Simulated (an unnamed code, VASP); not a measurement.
# TaS2 in two plane-wave programs, part 2 of 2

Aim: how closely do two programs agree when they are given the same cell, functional and k mesh? Of the first pair: The structure shown is the start of the unnamed-code relaxation below; VASP solves that cell, so the two are compared at the walk's first step.

VASP 6.6.1 and the unnamed code.

So far: The structure; the unnamed code: relaxation, PBE; VASP: single point, PBE, start cell, pair 1.

## Step 3: VASP: single point, PBE, start cell, pair 1 (continued)

Level of this step: PBE; plane waves and PAW (Ta_pv, S) (VASP).

Numbers of over 12 decimals in the logs are rounded to 6 here.

From OUTCAR (step 3):

```text
ion  position               nearest neighbor table
   1  0.333  0.333  0.322-   3 2.43   3 2.43   3 2.43   2 2.44   2 2.44   2 2.44
   2  0.000  0.000  0.374-   1 2.44   1 2.44   1 2.44
   3  0.000  0.000  0.270-   1 2.43   1 2.43   1 2.43

  LATTYP: Found a hexagonal cell.
 ALAT       =     3.2431770349
 C/A-ratio  =     9.2569504151

 Subroutine GETGRP returns: Found  6 space group operations
 (whereof  6 operations were pure point group operations)

The static configuration has the point symmetry C_3v.

 Found     12 irreducible k-points:

   k-points           NKPTS =     12   k-points in BZ     NKDIM =     12   number of bands    NBANDS=     17

   dimension x,y,z NGX =    24 NGY =   24 NGZ =  196
   dimension x,y,z NGXF=    48 NGYF=   48 NGZF=  392

   ENCUT  =  400.0 eV  29.40 Ry    5.42 a.u.   5.29  5.29 48.96*2*pi/ulx,y,z

   NELECT =      23.0000    total number of electrons

 k-points in reciprocal lattice and weights: Automatic mesh
   0.00000000  0.00000000  0.00000000       0.012
   0.11111111  0.00000000  0.00000000       0.074
   0.22222222  0.00000000  0.00000000       0.074
   0.33333333  0.00000000  0.00000000       0.074
   0.44444444  0.00000000  0.00000000       0.074
   0.22222222  0.11111111  0.00000000       0.074
   0.33333333  0.11111111  0.00000000       0.148
   0.44444444  0.11111111  0.00000000       0.148
  -0.44444444  0.11111111  0.00000000       0.074
   0.44444444  0.22222222  0.00000000       0.074
  -0.44444444  0.22222222  0.00000000       0.148
  -0.33333333  0.33333333  0.00000000       0.025

 dipolmoment           0.000000      0.000000      0.000356 electrons x Angstroem

 average (electrostatic) potential at core
       1 -46.2728       2 -94.7075       3 -94.7137

 E-fermi :  -3.6337

 k-point     1 :       0.0000    0.0000    0.0000
  band No.  band energies     occupation
    ...
      7      -6.0100      2.00000
      8      -6.0100      2.00000
      9      -5.3218      2.00000
     10      -4.7996      2.00000
     11      -4.7996      2.00000
     12      -2.6981      0.00000
     13      -0.0976      0.00000
     14      -0.0976      0.00000
     15      -0.0116      0.00000
     16      -0.0116      0.00000
    ...

 k-point     2 :       0.1111    0.0000    0.0000
  band No.  band energies     occupation
    ...
      7      -6.5482      2.00000
      8      -5.8706      2.00000
      9      -5.8368      2.00000
     10      -5.0989      2.00000
     11      -4.6596      2.00000
     12      -2.8492      0.00000
     13      -0.3652      0.00000
     14      -0.1538      0.00000
     15      -0.1299      0.00000
     16       0.2953      0.00000
    ...

 k-point     3 :       0.2222    0.0000    0.0000
  band No.  band energies     occupation
    ...
      7      -7.5546      2.00000
      8      -6.7639      2.00000
      9      -5.7009      2.00000
     10      -5.4094      2.00000
     11      -4.8535      2.00000
     12      -3.4658      0.06725
     13      -0.5102      0.00000
     14      -0.2614      0.00000
     15       0.1640      0.00000
     16       1.0765      0.00000
    ...

  Total        3.7727837      3.7727846      2.2105849     -0.0000007     -0.0000000      0.0000000
  in kB       22.1035439     22.1035490     12.9511161     -0.0000039     -0.0000000      0.0000000
  external PRESSURE =      19.0527364 kB  Pullay stress =       0.0000000 kB

  energy-cutoff  :      400.00
  volume of cell :      273.47
      direct lattice vectors                 reciprocal lattice vectors
     3.243177000  0.000000000  0.000000000     0.308339631 -0.178019893  0.000000000
     1.621588000  2.808674000  0.000000000     0.000000000  0.356039896  0.000000000
     0.000000000  0.000000000 30.021929000     0.000000000  0.000000000  0.033308986

 POSITION                                       TOTAL-FORCE (eV/Angst)
 -----------------------------------------------------------------------------------
      1.62159      0.93622      9.66375         0.000000      0.000000      0.036074
      0.00000      0.00000     11.22062        -0.000000     -0.000000      0.700933
      0.00000      0.00000      8.10965        -0.000000     -0.000000     -0.737007
 -----------------------------------------------------------------------------------
    total drift:                                0.000088     -0.000086     -0.000386

  FREE ENERGIE OF THE ION-ELECTRON SYSTEM (eV)
  ---------------------------------------------------
  free  energy   TOTEN  =       -23.1118767519 eV

  energy  without entropy=      -23.0941732819  energy(sigma->0) =      -23.10302502

 vacuum level on the upper side and lower side of the slab         2.220         2.213

 total charge
# of ion       s       p       d       tot
------------------------------------------
    1        0.310   6.241   2.374   8.924
    2        1.353   2.407   0.000   3.760
    3        1.353   2.408   0.000   3.761
--------------------------------------------------
tot          3.016  11.056   2.374  16.446

[... 3 further parts left out ...]
```

## Step 4: Differences

Known differences besides the potentials themselves: the unnamed code cuts the interaction across the vacuum, VASP repeats the sheet with a dipole correction (LDIPOL); the data sets hold 25 valence electrons in the unnamed code (on its default PAW (the set named soft_2) files) and 23 in VASP; the cutoff is 420 eV in the unnamed code and 400 eV in VASP. Total energies have different zeros and are not compared.

Forces (eV/Å; atoms numbered as in POSCAR):

```tsv
atom	unnamed code x, y, z	VASP x, y, z
Ta1	0.000, 0.000, 0.036	0.000, 0.000, 0.036
S2	0.000, 0.000, 0.691	0.000, 0.000, 0.701
S3	0.000, 0.000, -0.727	0.000, 0.000, -0.737
```

The forces differ by 4.7 meV/Å r.m.s., which is 1.4 % of the r.m.s. force of 0.339 eV/Å (both taken over all components). Where the cell holds vacuum, a pressure given here is an average over it and none of the material.

## Step 5: unnamed code: relaxation, PBE

This run makes the geometry at which the two programs are then compared.

The structure compared here is the end of the unnamed-code relaxation.

This is the run of step 2 again, met here at its other cell.

## Step 6: VASP: single point, PBE, relaxed cell, pair 2

The same cell, functional, mesh and smearing now go to VASP, with its own data sets.

The input, INCAR:

```
SYSTEM = TaS2
PREC = Accurate
ENCUT = 400
EDIFF = 1E-06
NELM = 120
ISMEAR = -1
SIGMA = 0.05
LREAL = .FALSE.
ALGO = Normal
GGA = PE
NBANDS = 17
LASPH = .TRUE.
LORBIT = 11
LWAVE = .FALSE.
LCHARG = .FALSE.
ISIF = 2
LDIPOL = .TRUE.
IDIPOL = 3
DIPOL = 0.5 0.5 0.322
LVHAR = .TRUE.
GGA_COMPAT = .FALSE.
NELMDL = -8
```

The input, POSCAR:

```
TaS2
1.0
    3.3413316601     -0.0000000030      0.0000000000
    1.6706658326      2.8936780986      0.0000000000
    0.0000000000      0.0000000000     30.0219293659
Ta S
1 2
Direct
    0.3333333333      0.3333333333      0.3219204487
    0.0000000000      0.0000000000      0.3739564734
    0.0000000000      0.0000000000      0.2698845977
```

The input, KPOINTS:

```
Automatic mesh
0
Gamma
9 9 1
0 0 0
```

Potentials, in the order of the species: Ta_pv and S (PBE family, release 64).

Started as:

```bash
> mpirun -np 1 vasp_std
```

Output:

```text
[... set-up lines as in an earlier step ...]
 entering main loop
       N       E                     dE             d eps       ncg     rms          rms(c)
DAV:   1     0.124826110102E+03    0.12483E+03   -0.90351E+03   520   0.789E+02
DAV:   2    -0.102850981791E+02   -0.13511E+03   -0.13213E+03   549   0.179E+02
DAV:   3    -0.246423662988E+02   -0.14357E+02   -0.14299E+02   613   0.610E+01
DAV:   4    -0.248498436392E+02   -0.20748E+00   -0.20689E+00   598   0.881E+00
[...]
DAV:  25    -0.232279123252E+02   -0.13568E-05   -0.25060E-08   322   0.533E-04    0.265E-04
DAV:  26    -0.232279133318E+02   -0.10066E-05   -0.21372E-08   350   0.378E-04    0.169E-04
DAV:  27    -0.232279135384E+02   -0.20658E-06   -0.12385E-09   231   0.147E-04
   1 F= -.23227914E+02 E0= -.23218058E+02  d E =-.197113E-01
```

OUTCAR, selected parts (step 6):

```text
  Total       -0.0012934     -0.0012934     -0.0077989      0.0000000      0.0000000     -0.0000000
  in kB       -0.0071387     -0.0071387     -0.0430461      0.0000000      0.0000000     -0.0000000
  external PRESSURE =      -0.0191078 kB  Pullay stress =       0.0000000 kB

 POSITION                                       TOTAL-FORCE (eV/Angst)
 -----------------------------------------------------------------------------------
      1.67067      0.96456      9.66467        -0.000000     -0.000000      0.000000
      0.00000      0.00000     11.22689         0.000000     -0.000000      0.005356
      0.00000      0.00000      8.10246         0.000000      0.000000     -0.005356
 -----------------------------------------------------------------------------------
    total drift:                                0.000000      0.000000     -0.005024

  FREE ENERGIE OF THE ION-ELECTRON SYSTEM (eV)
  ---------------------------------------------------
  free  energy   TOTEN  =       -23.2279135384 eV

  energy  without entropy=      -23.2082022374  energy(sigma->0) =      -23.21805789

[... 1 part as in an earlier step ...]

[... 2 further parts left out ...]
[key lines of the parts left out:]
E-fermi :  -3.7958
```

## Step 7: Side by side

What differs besides the data sets and the points named for the pairs above, as far as they apply: the data sets hold 25 valence electrons in the unnamed code (on its default PAW (the set named soft_2) files) and 23 in VASP. Total energies have different zeros and are not compared.

The largest component of a force difference here is 6 meV/Å. Where the cell holds vacuum, a pressure given here is an average over it and none of the material.

## Step 8: Outcome

| Property | Result |
| --- | --- |
| r.m.s. force difference (single point, PBE, start cell, pair 1) | 1.4 % of the r.m.s. force |
| r.m.s. force difference (single point, PBE, relaxed cell, pair 2) | 2.6 meV/Å |

The r.m.s. force difference is 1.4 % of the r.m.s. force (single point, PBE, start cell, pair 1), within the 3 % picked in this series as the mark of a large difference. The data sets hold unlike numbers of valence electrons (25 in the unnamed code and 23 in VASP), so part of the differences may come from the potentials. How closely two codes agree says nothing of how well the functional describes the real material.

[Lines on the potential files, build, host, timing and source positions are cut from VASP's logs without a mark.]

[Logs are printed without paths, hosts, clocks, repeated set-up lines and the standing remarks that a program may print on its own settings, such as how far it seeks lower states.]

[Hosts, paths, dates, database ids (printed as entryN), source tags and the programs' standing remarks are cut or masked in the printed files.]

[VASP runs that did not converge can be left out without a line of their own.]
